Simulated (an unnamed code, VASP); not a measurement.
## Cross-check of Ca3PbO between VASP and the unnamed code

Aim: how closely do two programs agree when they are given the same cell, functional and k mesh? The cell is taken from a series of runs on this material, whose earlier steps may have relaxed, scaled, displaced or heated it; both programs get it as it stands.

Main program and level: unnamed code; plane waves, with VASP 6.6.1 beside it; PBEsol.

## 1. Set-up

Symmetry: Pm-3m, No. 221, cubic system. The conventional cell has a = 4.847 Å, b = 4.847 Å, c = 4.847 Å, α = 90.00°, β = 90.00°, γ = 90.00°. Ca has 2 O at 2.42 Å nearest. Nearest to Pb lie 12 Ca at 3.43 Å. O has 6 Ca at 2.42 Å nearest. Farther neighbours and most contacts between anions are not listed.

## 2. VASP: zone-centre phonons, PBEsol

Second derivatives magnify differences that forces hide, and they need a tight electronic threshold.

Lines of VASP's logs that name or quote its potential files are left out.

Contents of INCAR:

```
SYSTEM = Ca3PbO
PREC = Accurate
ENCUT = 600
EDIFF = 1E-08
NELM = 120
ISMEAR = 1
SIGMA = 0.2
LREAL = .FALSE.
ALGO = Normal
GGA = PS
NBANDS = 31
LORBIT = 11
LWAVE = .FALSE.
LCHARG = .FALSE.
ISIF = 2
IBRION = 8
LASPH = .TRUE.
GGA_COMPAT = .FALSE.
KPAR = 2
```

Contents of POSCAR:

```
Ca3PbO
1.0
    4.8466496881      0.0000000000      0.0000000000
    0.0000000000      4.8466496881      0.0000000000
    0.0000000000      0.0000000000      4.8466496881
Ca Pb O
3 1 1
Direct
    0.0000000000      0.5000000000      0.5000000000
    0.5000000000      0.0000000000      0.5000000000
    0.5000000000      0.5000000000      0.0000000000
    0.0000000000      0.0000000000      0.0000000000
    0.5000000000      0.5000000000      0.5000000000
```

Contents of KPOINTS:

```
Automatic mesh
0
Gamma
8 8 8
0 0 0
```

Potentials, in the order of the species: Ca_sv, Pb_d and O (PBE family, release 64).

The run is started by

```bash
mpirun -np 2 vasp_std
```

Numbers of over 12 decimals in the logs are rounded to 6 here.

Log:

```text
[banner, memory and clock lines left out]
running    2 mpi-ranks, on    1 nodes
 distrk:  each k-point on    1 cores,    2 groups
 distr:  one band on    1 cores,    1 groups

 POSCAR found type information on POSCAR CaPbO
 POSCAR found :  3 types and       5 ions
|                                                                             |
|               ----> ADVICE to this user running VASP <----                  |
|                                                                             |
|     You enforced a specific xc type in the INCAR file but a different       |
|     [... a line on the potential file left out ...]
|     I HOPE YOU KNOW WHAT YOU ARE DOING!                                     |
|                                                                             |

 LDA part: xc-table for (Slater+PW92), standard interpolation
 POSCAR, INCAR and KPOINTS ok, starting setup
 FFT: planning ... GRIDC
 FFT: planning ... GRID_SOFT
 FFT: planning ... GRID
 WAVECAR not read
 entering main loop
       N       E                     dE             d eps       ncg     rms          rms(c)
DAV:   1     0.624584418708E+03    0.62458E+03   -0.26699E+04  2170   0.187E+03
DAV:   2     0.366626771196E+02   -0.58792E+03   -0.57416E+03  2233   0.521E+02
DAV:   3    -0.220176828376E+02   -0.58680E+02   -0.57975E+02  3505   0.153E+02
DAV:   4    -0.255015405862E+02   -0.34839E+01   -0.34614E+01  3173   0.332E+01
DAV:   5    -0.257978404282E+02   -0.29630E+00   -0.29584E+00  3768   0.805E+00    0.974E+00
DAV:   6    -0.238357862924E+02    0.19621E+01   -0.12330E+01  3032   0.165E+01    0.475E+00
DAV:   7    -0.237803105742E+02    0.55476E-01   -0.13151E+00  2851   0.595E+00    0.255E+00
DAV:   8    -0.237407280673E+02    0.39583E-01   -0.23804E-01  2714   0.324E+00    0.620E-01
DAV:   9    -0.237350275983E+02    0.57005E-02   -0.73416E-02  3383   0.116E+00    0.236E-01
DAV:  10    -0.237352980034E+02   -0.27041E-03   -0.99563E-03  2797   0.488E-01    0.679E-02
DAV:  11    -0.237355895662E+02   -0.29156E-03   -0.12357E-03  2969   0.194E-01    0.869E-02
DAV:  12    -0.237354432672E+02    0.14630E-03   -0.88811E-04  2999   0.111E-01    0.461E-03
DAV:  13    -0.237354481062E+02   -0.48391E-05   -0.49074E-05  2906   0.351E-02    0.246E-03
DAV:  14    -0.237354484727E+02   -0.36650E-06   -0.35939E-06  3242   0.774E-03    0.166E-03
DAV:  15    -0.237354485062E+02   -0.33486E-07   -0.34666E-07  2878   0.281E-03    0.530E-04
DAV:  16    -0.237354484746E+02    0.31660E-07   -0.39898E-08  2556   0.839E-04    0.189E-04
DAV:  17    -0.237354484692E+02    0.53487E-08   -0.41733E-09  1694   0.355E-04
   1 F= -.23735448E+02 E0= -.23735659E+02  d E =0.632013E-03
 Linear response reoptimize wavefunctions to high precision
DAV:   1    -0.237354484591E+02    0.10092E-07   -0.12383E-09  1682   0.243E-04
DAV:   2    -0.237354484592E+02   -0.95497E-10   -0.55610E-10  1652   0.156E-04
 Linear response DOF=           4
 Linear response progress:
  Degree of freedom:   1/  4
       N       E                     dE             d eps       ncg     rms          rms(c)
RMM:   1    -0.462888417069E+00   -0.46289E+00    0.11068E+00  5674   0.783E+00
RMM:   2    -0.416432021261E+00    0.46456E-01   -0.11735E-01  7894   0.157E+00    0.188E-01
RMM:   3    -0.417780881150E+00   -0.13489E-02   -0.24084E-02  9256   0.528E-01    0.143E-01
RMM:   4    -0.418150965699E+00   -0.37008E-03   -0.26991E-03  9878   0.209E-01    0.770E-02
RMM:   5    -0.418073840954E+00    0.77125E-04   -0.89671E-04 10227   0.104E-01    0.190E-02
RMM:   6    -0.418073877461E+00   -0.36507E-07   -0.16959E-04 10918   0.435E-02    0.592E-03
RMM:   7    -0.418056019625E+00    0.17858E-04   -0.70483E-05 10788   0.228E-02    0.167E-03
RMM:   8    -0.418049460127E+00    0.65595E-05   -0.27498E-05 11287   0.119E-02    0.471E-04
RMM:   9    -0.418047230334E+00    0.22298E-05   -0.15745E-05 11755   0.724E-03    0.172E-04
RMM:  10    -0.418047926869E+00   -0.69654E-06   -0.10321E-05 11420   0.484E-03    0.957E-05
RMM:  11    -0.418048300270E+00   -0.37340E-06   -0.83148E-06 11766   0.339E-03    0.626E-05
RMM:  12    -0.418048847398E+00   -0.54713E-06   -0.71523E-06 10877   0.261E-03    0.366E-05
RMM:  13    -0.418049074374E+00   -0.22698E-06   -0.74771E-06 11376   0.210E-03    0.497E-05
RMM:  14    -0.418049207725E+00   -0.13335E-06   -0.64650E-06 12119   0.172E-03    0.751E-05
RMM:  15    -0.418049349138E+00   -0.14141E-06   -0.58265E-06 11362   0.145E-03    0.975E-05
RMM:  16    -0.418049540109E+00   -0.19097E-06   -0.56107E-06 11584   0.126E-03    0.103E-04
RMM:  17    -0.418049635995E+00   -0.95886E-07   -0.39723E-06 11914   0.110E-03    0.118E-04
RMM:  18    -0.418049662022E+00   -0.26026E-07   -0.35728E-06 11605   0.983E-04    0.133E-04
RMM:  19    -0.418049579668E+00    0.82354E-07   -0.23920E-06 10088   0.893E-04    0.156E-04
RMM:  20    -0.418049772643E+00   -0.19298E-06   -0.22750E-06 10175   0.811E-04    0.155E-04
RMM:  21    -0.418049884632E+00   -0.11199E-06   -0.15195E-06 10842   0.737E-04    0.160E-04
RMM:  22    -0.418049826823E+00    0.57809E-07   -0.14006E-06 10280   0.680E-04    0.178E-04
 first order change of Fermi-energy  -0.60645E-04
 force on displaced ion       1 direction 1 :  -5.636  -0.000   0.000
 Linear response progress:
  Degree of freedom:   2/  4
       N       E                     dE             d eps       ncg     rms          rms(c)
RMM:   1    -0.458530833749E+00   -0.45853E+00    0.18561E+00  9349   0.877E+00
RMM:   2    -0.411813156241E+00    0.46718E-01   -0.13756E-01 13472   0.180E+00    0.166E-01
RMM:   3    -0.413730370276E+00   -0.19172E-02   -0.24483E-02 15073   0.484E-01    0.144E-01
RMM:   4    -0.414323756194E+00   -0.59339E-03   -0.23575E-03 16397   0.195E-01    0.886E-02
RMM:   5    -0.414181272178E+00    0.14248E-03   -0.73077E-04 16842   0.103E-01    0.160E-02
RMM:   6    -0.414190853909E+00   -0.95817E-05   -0.22189E-04 17860   0.458E-02    0.441E-03
RMM:   7    -0.414178110541E+00    0.12743E-04   -0.96372E-05 18431   0.240E-02    0.204E-03
RMM:   8    -0.414182385269E+00   -0.42747E-05   -0.58970E-05 18166   0.152E-02    0.192E-03
RMM:   9    -0.414179832945E+00    0.25523E-05   -0.36861E-05 19264   0.101E-02    0.190E-04
RMM:  10    -0.414180470317E+00   -0.63737E-06   -0.26009E-05 19555   0.748E-03    0.723E-05
RMM:  11    -0.414182049259E+00   -0.15789E-05   -0.20388E-05 19945   0.577E-03    0.187E-04
RMM:  12    -0.414182620934E+00   -0.57167E-06   -0.16559E-05 20282   0.477E-03    0.187E-04
RMM:  13    -0.414182207939E+00    0.41299E-06   -0.15911E-05 18261   0.413E-03    0.278E-04
RMM:  14    -0.414182106594E+00    0.10134E-06   -0.13409E-05 17060   0.365E-03    0.401E-04
[...]
RMM:  18    -0.414184508838E+00   -0.15520E-05   -0.95591E-06 18286   0.267E-03    0.299E-04
RMM:  19    -0.414185602245E+00   -0.10934E-05   -0.86800E-06 18620   0.237E-03    0.171E-04
RMM:  20    -0.414185809325E+00   -0.20708E-06   -0.77422E-06 18677   0.201E-03    0.180E-04
RMM:  21    -0.414185518133E+00    0.29119E-06   -0.68871E-06 17343   0.191E-03    0.263E-04
RMM:  22    -0.414185445123E+00    0.73010E-07   -0.60884E-06 17516   0.174E-03    0.315E-04
RMM:  23    -0.414185563512E+00   -0.11839E-06   -0.57403E-06 18523   0.159E-03    0.331E-04
RMM:  24    -0.414185595967E+00   -0.32455E-07   -0.49150E-06 17659   0.148E-03    0.360E-04
RMM:  25    -0.414185696664E+00   -0.10070E-06   -0.45345E-06 17495   0.140E-03    0.363E-04
 first order change of Fermi-energy  -0.25112E-04
 force on displaced ion       1 direction 2 :   0.000  -3.811   0.000
 Linear response progress:
  Degree of freedom:   3/  4
       N       E                     dE             d eps       ncg     rms          rms(c)
RMM:   1    -0.337861561384E+00   -0.33786E+00   -0.16471E-01  6451   0.289E+00
RMM:   2    -0.340207618240E+00   -0.23461E-02   -0.11174E-02  7526   0.409E-01    0.560E-02
RMM:   3    -0.340239217190E+00   -0.31599E-04   -0.12212E-03  7740   0.143E-01    0.358E-02
RMM:   4    -0.340433602682E+00   -0.19439E-03   -0.35457E-04  8531   0.863E-02    0.650E-03
RMM:   5    -0.340363965659E+00    0.69637E-04   -0.63896E-05  8745   0.363E-02    0.381E-03
RMM:   6    -0.340355780073E+00    0.81856E-05   -0.26799E-05 10005   0.176E-02    0.164E-03
RMM:   7    -0.340340645607E+00    0.15134E-04   -0.85341E-06  9696   0.971E-03    0.645E-04
RMM:   8    -0.340332291326E+00    0.83543E-05   -0.35047E-06 10605   0.531E-03    0.225E-04
RMM:   9    -0.340331561034E+00    0.73029E-06   -0.17680E-06 11602   0.296E-03    0.231E-04
RMM:  10    -0.340330271764E+00    0.12893E-05   -0.76376E-07 11425   0.176E-03    0.181E-04
RMM:  11    -0.340327444222E+00    0.28275E-05   -0.53241E-07 10459   0.124E-03    0.191E-04
RMM:  12    -0.340329221698E+00   -0.17775E-05   -0.14247E-07 10649   0.888E-04    0.213E-05
RMM:  13    -0.340328972119E+00    0.24958E-06   -0.17112E-07 12009   0.603E-04    0.121E-05
RMM:  14    -0.340328831328E+00    0.14079E-06   -0.12977E-07 11731   0.442E-04    0.269E-05
RMM:  15    -0.340329077076E+00   -0.24575E-06   -0.26577E-08 10838   0.359E-04    0.150E-05
RMM:  16    -0.340328998152E+00    0.78924E-07   -0.38609E-08 11676   0.290E-04    0.718E-06
RMM:  17    -0.340328939446E+00    0.58707E-07   -0.12998E-09 11918   0.247E-04    0.347E-06
RMM:  18    -0.340328890614E+00    0.48832E-07   -0.89174E-08 11407   0.222E-04    0.891E-07
RMM:  19    -0.340328886569E+00    0.40455E-08   -0.67108E-09 12142   0.204E-04    0.103E-06
 first order change of Fermi-energy  -0.24928E-04
 force on displaced ion       4 direction 1 :  -2.961   0.000  -0.000
 Linear response progress:
  Degree of freedom:   4/  4
       N       E                     dE             d eps       ncg     rms          rms(c)
RMM:   1    -0.374087770446E+00   -0.37409E+00    0.27283E-01  8744   0.184E+00
RMM:   2    -0.366863995578E+00    0.72238E-02   -0.19249E-02  8221   0.371E-01    0.999E-02
RMM:   3    -0.368187904498E+00   -0.13239E-02   -0.35021E-03  8078   0.191E-01    0.586E-02
RMM:   4    -0.369519443878E+00   -0.13315E-02   -0.12454E-03  8623   0.106E-01    0.207E-02
RMM:   5    -0.369607625099E+00   -0.88181E-04   -0.25369E-04  8840   0.479E-02    0.796E-03
RMM:   6    -0.369686692673E+00   -0.79068E-04   -0.67800E-05 10182   0.234E-02    0.297E-03
RMM:   7    -0.369634300286E+00    0.52392E-04   -0.30560E-05  9737   0.117E-02    0.137E-03
RMM:   8    -0.369658667576E+00   -0.24367E-04   -0.10065E-05 10922   0.657E-03    0.613E-04
RMM:   9    -0.369662180141E+00   -0.35126E-05   -0.94659E-06 11278   0.357E-03    0.504E-04
RMM:  10    -0.369670024714E+00   -0.78446E-05   -0.38372E-06 10516   0.239E-03    0.152E-04
RMM:  11    -0.369667934672E+00    0.20900E-05    0.49332E-07 10666   0.157E-03    0.155E-04
RMM:  12    -0.369669191193E+00   -0.12565E-05   -0.12762E-06 11305   0.108E-03    0.762E-05
RMM:  13    -0.369670022916E+00   -0.83172E-06   -0.35795E-08 11538   0.756E-04    0.459E-05
RMM:  14    -0.369671507695E+00   -0.14848E-05   -0.55687E-07 10455   0.592E-04    0.516E-05
[...]
RMM:  19    -0.369670885981E+00    0.52537E-06    0.78124E-07  9991   0.200E-04    0.462E-05
RMM:  20    -0.369671262748E+00   -0.37677E-06   -0.38185E-07  9543   0.168E-04    0.176E-05
RMM:  21    -0.369671589665E+00   -0.32692E-06    0.55597E-07 10465   0.154E-04    0.759E-06
RMM:  22    -0.369671701031E+00   -0.11137E-06   -0.17692E-07  9809   0.124E-04    0.144E-05
RMM:  23    -0.369671646539E+00    0.54492E-07    0.37410E-07  9102   0.113E-04    0.776E-06
RMM:  24    -0.369671608575E+00    0.37964E-07   -0.25215E-07  9458   0.106E-04    0.502E-06
RMM:  25    -0.369671578035E+00    0.30540E-07    0.21408E-07  9452   0.101E-04    0.200E-06
RMM:  26    -0.369671578063E+00   -0.27629E-10   -0.24525E-08  9310   0.977E-05    0.305E-06
 first order change of Fermi-energy  -0.14992E-03
 force on displaced ion       5 direction 1 :  -3.870  -0.000   0.000
 Linear response finished
```

(Continued in part 2 of 3.)

[Lines on the potential files, build, host, timing and source positions are cut from VASP's logs without a mark.]

[Logs are printed without paths, hosts, clocks, repeated set-up lines and the standing remarks that a program may print on its own settings, such as how far it seeks lower states.]

[Hosts, paths, dates, database ids (printed as entryN), source tags and the programs' standing remarks are cut or masked in the printed files.]

[VASP runs that did not converge can be left out without a line of their own.]
